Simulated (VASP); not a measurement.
# Ti2CN (R-3m) in VASP: a series of runs

The runs below take Ti2CN through single point, with r2SCAN.

Program: VASP 6.6.1. These are calculated values, not measurements. Logs are shortened: lines on timing, memory, paths and dates and some standing lists are left out, and cuts for length are marked.

### Step 1. The cell of the first run

It takes space group R-3m (No. 166, trigonal). Conventional cell: a = 2.965 Å, b = 2.965 Å, c = 14.563 Å, α = 90.00°, β = 90.00°, γ = 120.00°. Ti (site symmetry 3m) has 3 C at 2.09 Å and 3 N at 2.11 Å within 2.8 Å. Within 2.8 Å of C (site symmetry -3m) lie 6 Ti at 2.09 Å. Within 2.8 Å of N (site symmetry -3m) lie 6 Ti at 2.11 Å.

### Step 2. Single point, r2SCAN

File POSCAR:

```
Ti2CN
1.0
    1.4827211259      0.8560505045      4.8543683493
   -1.4827211259      0.8560505045      4.8543683493
    0.0000000000     -1.7121010091      4.8543683493
Ti C N
2 1 1
Direct
    0.7492300000      0.7492300000      0.7492300000
    0.2507700000      0.2507700000      0.2507700000
    0.0000000000      0.0000000000      0.0000000000
    0.5000000000      0.5000000000      0.5000000000
```

File INCAR.step1:

```
SYSTEM = Ti2CN
ALGO     = Normal         ! electronic algorithm
EDIFF    = 1E-4           ! SCF threshold, eV
ENCUT    = 520            ! plane-wave cutoff, eV
GGA      = PE             ! functional
ISMEAR   = -1             ! smearing method
LASPH    = .TRUE.         ! aspherical terms in the spheres
LCHARG   = .FALSE.        ! write CHGCAR
LREAL    = .FALSE.        ! projectors in reciprocal space
LWAVE    = .TRUE.         ! write WAVECAR
NBANDS   = 24             ! bands
NELM     = 100            ! most SCF steps
PREC     = Accurate       ! precision mode
SIGMA    = 0.1            ! smearing width, eV
```

File INCAR.step2:

```
SYSTEM = Ti2CN
ALGO     = Normal         ! electronic algorithm
EDIFF    = 1E-7           ! SCF threshold, eV
ENCUT    = 520            ! plane-wave cutoff, eV
ISIF     = 2              ! what is computed and relaxed
ISMEAR   = -1             ! smearing method
ISTART   = 1            
LASPH    = .TRUE.         ! aspherical terms in the spheres
LCHARG   = .TRUE.         ! write CHGCAR
LELF     = .TRUE.         ! ELF
LMIXTAU  = .TRUE.       
LREAL    = .FALSE.        ! projectors in reciprocal space
LVHAR    = .TRUE.       
LWAVE    = .FALSE.        ! write WAVECAR
METAGGA  = R2SCAN         ! meta-GGA
NBANDS   = 24             ! bands
NELM     = 100            ! most SCF steps
PREC     = Accurate       ! precision mode
SIGMA    = 0.1            ! smearing width, eV
```

File KPOINTS:

```
k-points
0
G
  9 9 9
  0 0 0
```

Potentials or basis: VASP PAW PBE potentials, release 64 (Ti_sv, C, N).

Command:

```sh
$ cat potpaw_PBE.64/Ti_sv/POTCAR potpaw_PBE.64/C/POTCAR potpaw_PBE.64/N/POTCAR > POTCAR
$ cp INCAR.step1 INCAR
$ mpirun -np 1 vasp_std > vasp.out
$ cp INCAR.step2 INCAR
$ mpirun -np 1 vasp_std > vasp.out
```

OUTCAR:

```text
SYSTEM = Ti2CN
   EDIFF = 1E-7
   ENCUT = 520
   ISIF = 2
   ISMEAR = -1
   ISTART = 1
   LASPH = .TRUE.
   LREAL = .FALSE.
   METAGGA = R2SCAN
   NELM = 100
   PREC = Accurate

 ion  position               nearest neighbor table
   1  0.749  0.749  0.749-   3 2.09   3 2.09   3 2.09   4 2.11   4 2.11   4 2.11
   2  0.251  0.251  0.251-   3 2.09   3 2.09   3 2.09   4 2.11   4 2.11   4 2.11
   3  0.000  0.000  0.000-   1 2.09   1 2.09   2 2.09   2 2.09   1 2.09   2 2.09
   4  0.500  0.500  0.500-   2 2.11   2 2.11   1 2.11   1 2.11   2 2.11   1 2.11

  LATTYP: Found a trigonal (rhomboedric) cell.
 ALAT       =     5.1474436834
 COS(alpha) =     0.8340541090

  Lattice vectors:

 A1 = (   1.4827211259,   0.8560505045,   4.8543683493)
 A2 = (  -1.4827211259,   0.8560505045,   4.8543683493)
 A3 = (   0.0000000000,  -1.7121010091,   4.8543683493)

Analysis of symmetry for initial positions (statically):
=====================================================================
 Subroutine PRICEL returns:
 Original cell was already a primitive cell.

 Routine SETGRP: Setting up the symmetry group for a
 trigonal (rhombohedral) supercell.

 Subroutine GETGRP returns: Found 12 space group operations
 (whereof 12 operations were pure point group operations)
 out of a pool of 12 trial point group operations.

The static configuration has the point symmetry D_3d.

Analysis of symmetry for dynamics (positions and initial velocities):
=====================================================================
 Subroutine PRICEL returns:
 Original cell was already a primitive cell.

 Routine SETGRP: Setting up the symmetry group for a
 trigonal (rhombohedral) supercell.

 Subroutine GETGRP returns: Found 12 space group operations
 (whereof 12 operations were pure point group operations)
 out of a pool of 12 trial point group operations.

The dynamic configuration has the point symmetry D_3d.

 Subroutine INISYM returns: Found 12 space group operations
 (whereof 12 operations are pure point group operations),
 and found     1 'primitive' translations

----------------------------------------------------------------------------------------

                                     Primitive cell

  volume of cell :      36.9694

  direct lattice vectors                    reciprocal lattice vectors
     1.482721126  0.856050504  4.854368349     0.337217830  0.194692563  0.068666675
    -1.482721126  0.856050504  4.854368349    -0.337217830  0.194692563  0.068666675
     0.000000000 -1.712101009  4.854368349     0.000000000 -0.389385126  0.068666675

  length of vectors
     5.147443683  5.147443683  5.147444214     0.395393691  0.395393691  0.395393334

  position of ions in fractional coordinates (direct lattice)
     0.749230000  0.749230000  0.749230000
     0.250770000  0.250770000  0.250770000
     0.000000000  0.000000000  0.000000000
     0.500000000  0.500000000  0.500000000

  ion indices of the primitive-cell ions
   primitive index   ion index
                 1           1
                 2           2
                 3           3
                 4           4

----------------------------------------------------------------------------------------

 KPOINTS: k-points

Automatic generation of k-mesh.
 Grid dimensions read from file:
 generate k-points for:    9    9    9

 Generating k-lattice:

  Cartesian coordinates                     Fractional coordinates (reciprocal lattice)
     0.037468648  0.021632507  0.007629631     0.111111111  0.000000000  0.000000000
    -0.037468648  0.021632507  0.007629631     0.000000000  0.111111111  0.000000000
     0.000000000 -0.043265014  0.007629631     0.000000000  0.000000000  0.111111111

  Length of vectors
     0.043932632  0.043932632  0.043932593

  Shift w.r.t. Gamma in fractional coordinates (k-lattice)
     0.000000000  0.000000000  0.000000000

 Subroutine IBZKPT returns following result:
 ===========================================

 Found     85 irreducible k-points:

 Following reciprocal coordinates:
            Coordinates               Weight
  0.000000  0.000000  0.000000      1.000000
  0.111111  0.000000  0.000000      6.000000
  0.222222  0.000000  0.000000      6.000000
  0.333333  0.000000  0.000000      6.000000
  0.444444  0.000000  0.000000      6.000000
  0.111111  0.111111  0.000000      6.000000
[... 16 lines left out ...]
 -0.333333  0.333333  0.000000      6.000000
  0.444444  0.444444  0.000000      6.000000
 [... further k-points ...]
   k-points           NKPTS =     85   k-points in BZ     NKDIM =     85   number of bands    NBANDS=     24
   number of dos      NEDOS =    301   number of ions     NIONS =      4
   total plane-waves  NPLWV =  64000
   dimension x,y,z NGX =    40 NGY =   40 NGZ =   40
   dimension x,y,z NGXF=    80 NGYF=   80 NGZF=   80
   ions per type =               2   1   1
   NGX,Y,Z   is equivalent  to a cutoff of  12.92, 12.92, 12.92 a.u.
   NGXF,Y,Z  is equivalent  to a cutoff of  25.84, 25.84, 25.84 a.u.
 SYSTEM =  Ti2CN
   PREC   = accura    normal or accurate (medium, high low for compatibility)
   ISTART =      1    job   : 0-new  1-cont  2-samecut
   ICHARG =      0    charge: 1-file 2-atom 10-const
   ISPIN  =      1    spin polarized calculation?
   LNONCOLLINEAR =      F non collinear calculations
   LSORBIT =      F    spin-orbit coupling
   LASPH  =      T    aspherical Exc in radial PAW
   ENCUT  =  520.0 eV  38.22 Ry    6.18 a.u.   9.57  9.57  9.57*2*pi/ulx,y,z
   NELM   =    100;   NELMIN=  2; NELMDL=  0     # of ELM steps
   EDIFF  = 0.1E-06   stopping-criterion for ELM
   LREAL  =      F    real-space projection
   EDIFFG = 0.1E-05   stopping-criterion for IOM
   NSW    =      0    number of steps for IOM
   IBRION =     -1    ionic relax: 0-MD 1-quasi-New 2-CG
   NFREE  =      0    steps in history (QN), initial steepest desc. (CG)
   ISIF   =      2    stress and relaxation
   ISYM   =      2    0-nonsym 1-usesym 2-fastsym
   POTIM  = 0.5000    time-step for ionic-motion
   TEBEG  =    0.0;   TEEND  =   0.0 temperature during run
   PSTRESS=    0.0 pullay stress
   NELECT =      33.0000    total number of electrons
   NUPDOWN=      -1.0000    fix difference up-down
   EMIN   =  10.00;   EMAX   =-10.00  energy-range for DOS
   EFERMI =   0.00;   METHOD = LEGACY
   ISMEAR =    -1;   SIGMA  =   0.10  broadening in eV -4-tet -1-fermi 0-gaus
   EFERMI_NEDOS =   21; number of points for ismear=-14 and -15
   IALGO  =     38    algorithm
   IMIX   =      4    mixing-type and parameters
     AMIX     =   0.40;   BMIX     =  1.00
     AMIX_MAG =   1.60;   BMIX_MAG =  1.00
  volume/ion in A,a.u.               =       9.24        62.37
  Fermi-wavevector in a.u.,A,eV,Ry     =   1.576275  2.978727 33.805599  2.484641
  Thomas-Fermi vector in A             =   2.677132
   LORBIT       =      0    0 simple, 1 ext, 2 COOP (PROOUT), +10 PAW based schemes
   METAGGA = R2SCAN    functional components
   LHFCALC =     F    Hartree Fock is set to
   AEXX    =    0.0000 exact exchange contribution
   IVDW    =     0    specifies the selected vdW correction
   LEPSILON=     F    determine dielectric tensor
   LRPA    =     F    only Hartree local field effects (RPA)
 non-spin polarized calculation
  energy-cutoff  :      520.00
  volume of cell :       36.97
 maximum number of plane-waves:      1033
   NGX = 19   NGY = 19   NGZ = 19

 number of electron      33.0000002 magnetization

 Free energy of the ion-electron system (eV)
  ---------------------------------------------------
  ext. energy  EPLUGINS =         0.00000000
  ---------------------------------------------------
  free energy    TOTEN  =       -50.91451603 eV

  energy without entropy =      -50.87444785  energy(sigma->0) =      -50.89448194

 E-fermi :  11.5731     XC(G=0): -14.1078

 val. band max:       11.5606683704   @ k =   0.4444   0.0000   0.0000
 cond. band min:      11.5866406693   @ k =   0.3333   0.1111   0.0000
 fundamental gap:      0.0259722989
 Fermi energy:        11.5731028014

 k-point     1 :       0.0000    0.0000    0.0000
  band No.  band energies     occupation
      1     -48.2276      2.00000
      2     -48.1146      2.00000
      3     -23.8694      2.00000
      4     -23.1970      2.00000
      5     -23.1969      2.00000
      6     -23.1406      2.00000
[... 16 lines left out ...]
     23      14.0129      0.00000
     24      15.2947      0.00000

 k-point     2 :       0.1111    0.0000    0.0000
  band No.  band energies     occupation
      1     -48.2154      2.00000
      2     -48.1092      2.00000
      3     -23.8335      2.00000
      4     -23.2580      2.00000
      5     -23.2094      2.00000
      6     -23.2077      2.00000
[... 16 lines left out ...]
     23      14.0792      0.00000
     24      15.2543      0.00000

 k-point     3 :       0.2222    0.0000    0.0000
  band No.  band energies     occupation
      1     -48.1832      2.00000
      2     -48.0967      2.00000
      3     -23.7357      2.00000
      4     -23.4111      2.00000
      5     -23.3835      2.00000
      6     -23.2400      2.00000
[... 16 lines left out ...]
     23      14.6698      0.00000
     24      16.1329      0.00000
[... 514 lines left out ...]
 k-point    23 :      -0.3333    0.3333    0.0000
  band No.  band energies     occupation
      1     -48.0858      2.00000
      2     -48.0858      2.00000
      3     -23.6749      2.00000
      4     -23.6114      2.00000
      5     -23.5709      2.00000
      6     -23.4731      2.00000
[... 16 lines left out ...]
     23      16.1691      0.00000
     24      16.9414      0.00000

 k-point    24 :       0.4444    0.4444    0.0000
  band No.  band energies     occupation
      1     -48.1170      2.00000
      2     -48.0781      2.00000
      3     -23.8475      2.00000
      4     -23.7387      2.00000
      5     -23.3827      2.00000
      6     -23.3656      2.00000
[... 16 lines left out ...]
     23      14.9467      0.00000
     24      16.6624      0.00000

 [... further k-points ...]

------------------------ aborting loop because EDIFF is reached ----------------------------------------

  FORCE on cell =-STRESS in cart. coord.  units (eV):
  Direction    XX          YY          ZZ          XY          YZ          ZX
  --------------------------------------------------------------------------------------
  -------------------------------------------------------------------------------------
  Total        4.5182376      4.5182488      4.6805371      0.0000000     -0.0000000      0.0000000
  in kB      195.8108743    195.8113608    202.8445938      0.0000000     -0.0000000      0.0000000
  external PRESSURE =     198.1556096 kB  Pullay stress =       0.0000000 kB

 VOLUME and BASIS-vectors are now :
 -----------------------------------------------------------------------------
  energy-cutoff  :      520.00
  volume of cell :       36.97
      direct lattice vectors                 reciprocal lattice vectors
     1.482721126  0.856050504  4.854368349     0.337217830  0.194692563  0.068666675
    -1.482721126  0.856050504  4.854368349    -0.337217830  0.194692563  0.068666675
     0.000000000 -1.712101009  4.854368349     0.000000000 -0.389385126  0.068666675

 POSITION                                       TOTAL-FORCE (eV/Angst)
 -----------------------------------------------------------------------------------
      0.00000     -0.00000     10.91112         0.000000     -0.000000      0.087268
      0.00000     -0.00000      3.65199         0.000000      0.000000     -0.087268
      0.00000      0.00000      0.00000         0.000000      0.000000     -0.000000
      0.00000     -0.00000      7.28155         0.000000      0.000000     -0.000000
 -----------------------------------------------------------------------------------
    total drift:                                0.000000      0.000000     -0.000000

  FREE ENERGIE OF THE ION-ELECTRON SYSTEM (eV)
  ---------------------------------------------------
  free  energy   TOTEN  =       -50.9145160265 eV

  energy  without entropy=      -50.8744478521  energy(sigma->0) =      -50.89448194
```

It took 21 min on 1 thread of Intel Xeon 8259CL, shared host; peak memory 0.31 GiB.

What came out:

```
Free energy            : -50.9145 eV
Pressure               : 19.8 GPa
Largest force          : 0.087 eV/Å
Band gap on the k mesh : zero (an odd number of electrons rules out a gap without spin polarisation)
```

Forces in eV/Å, atoms in the order of the input:
```
Ti   0.000  0.000  0.087
Ti   0.000  0.000 -0.087
C    0.000  0.000  0.000
N    0.000  0.000  0.000
```

Levels at points of the mesh, in eV from the Fermi level:
```csv
k point,band 14,band 15,band 16,band 17,band 18,band 19
"(0.00, 0.00, 0.00)",-0.70,-0.49,-0.49,-0.15,-0.12,-0.12
```

Caveat: the cell stands under pressure; the PAW data sets were made with another functional, which shifts forces and pressure a little.

(Continued in part 2 of 2.)
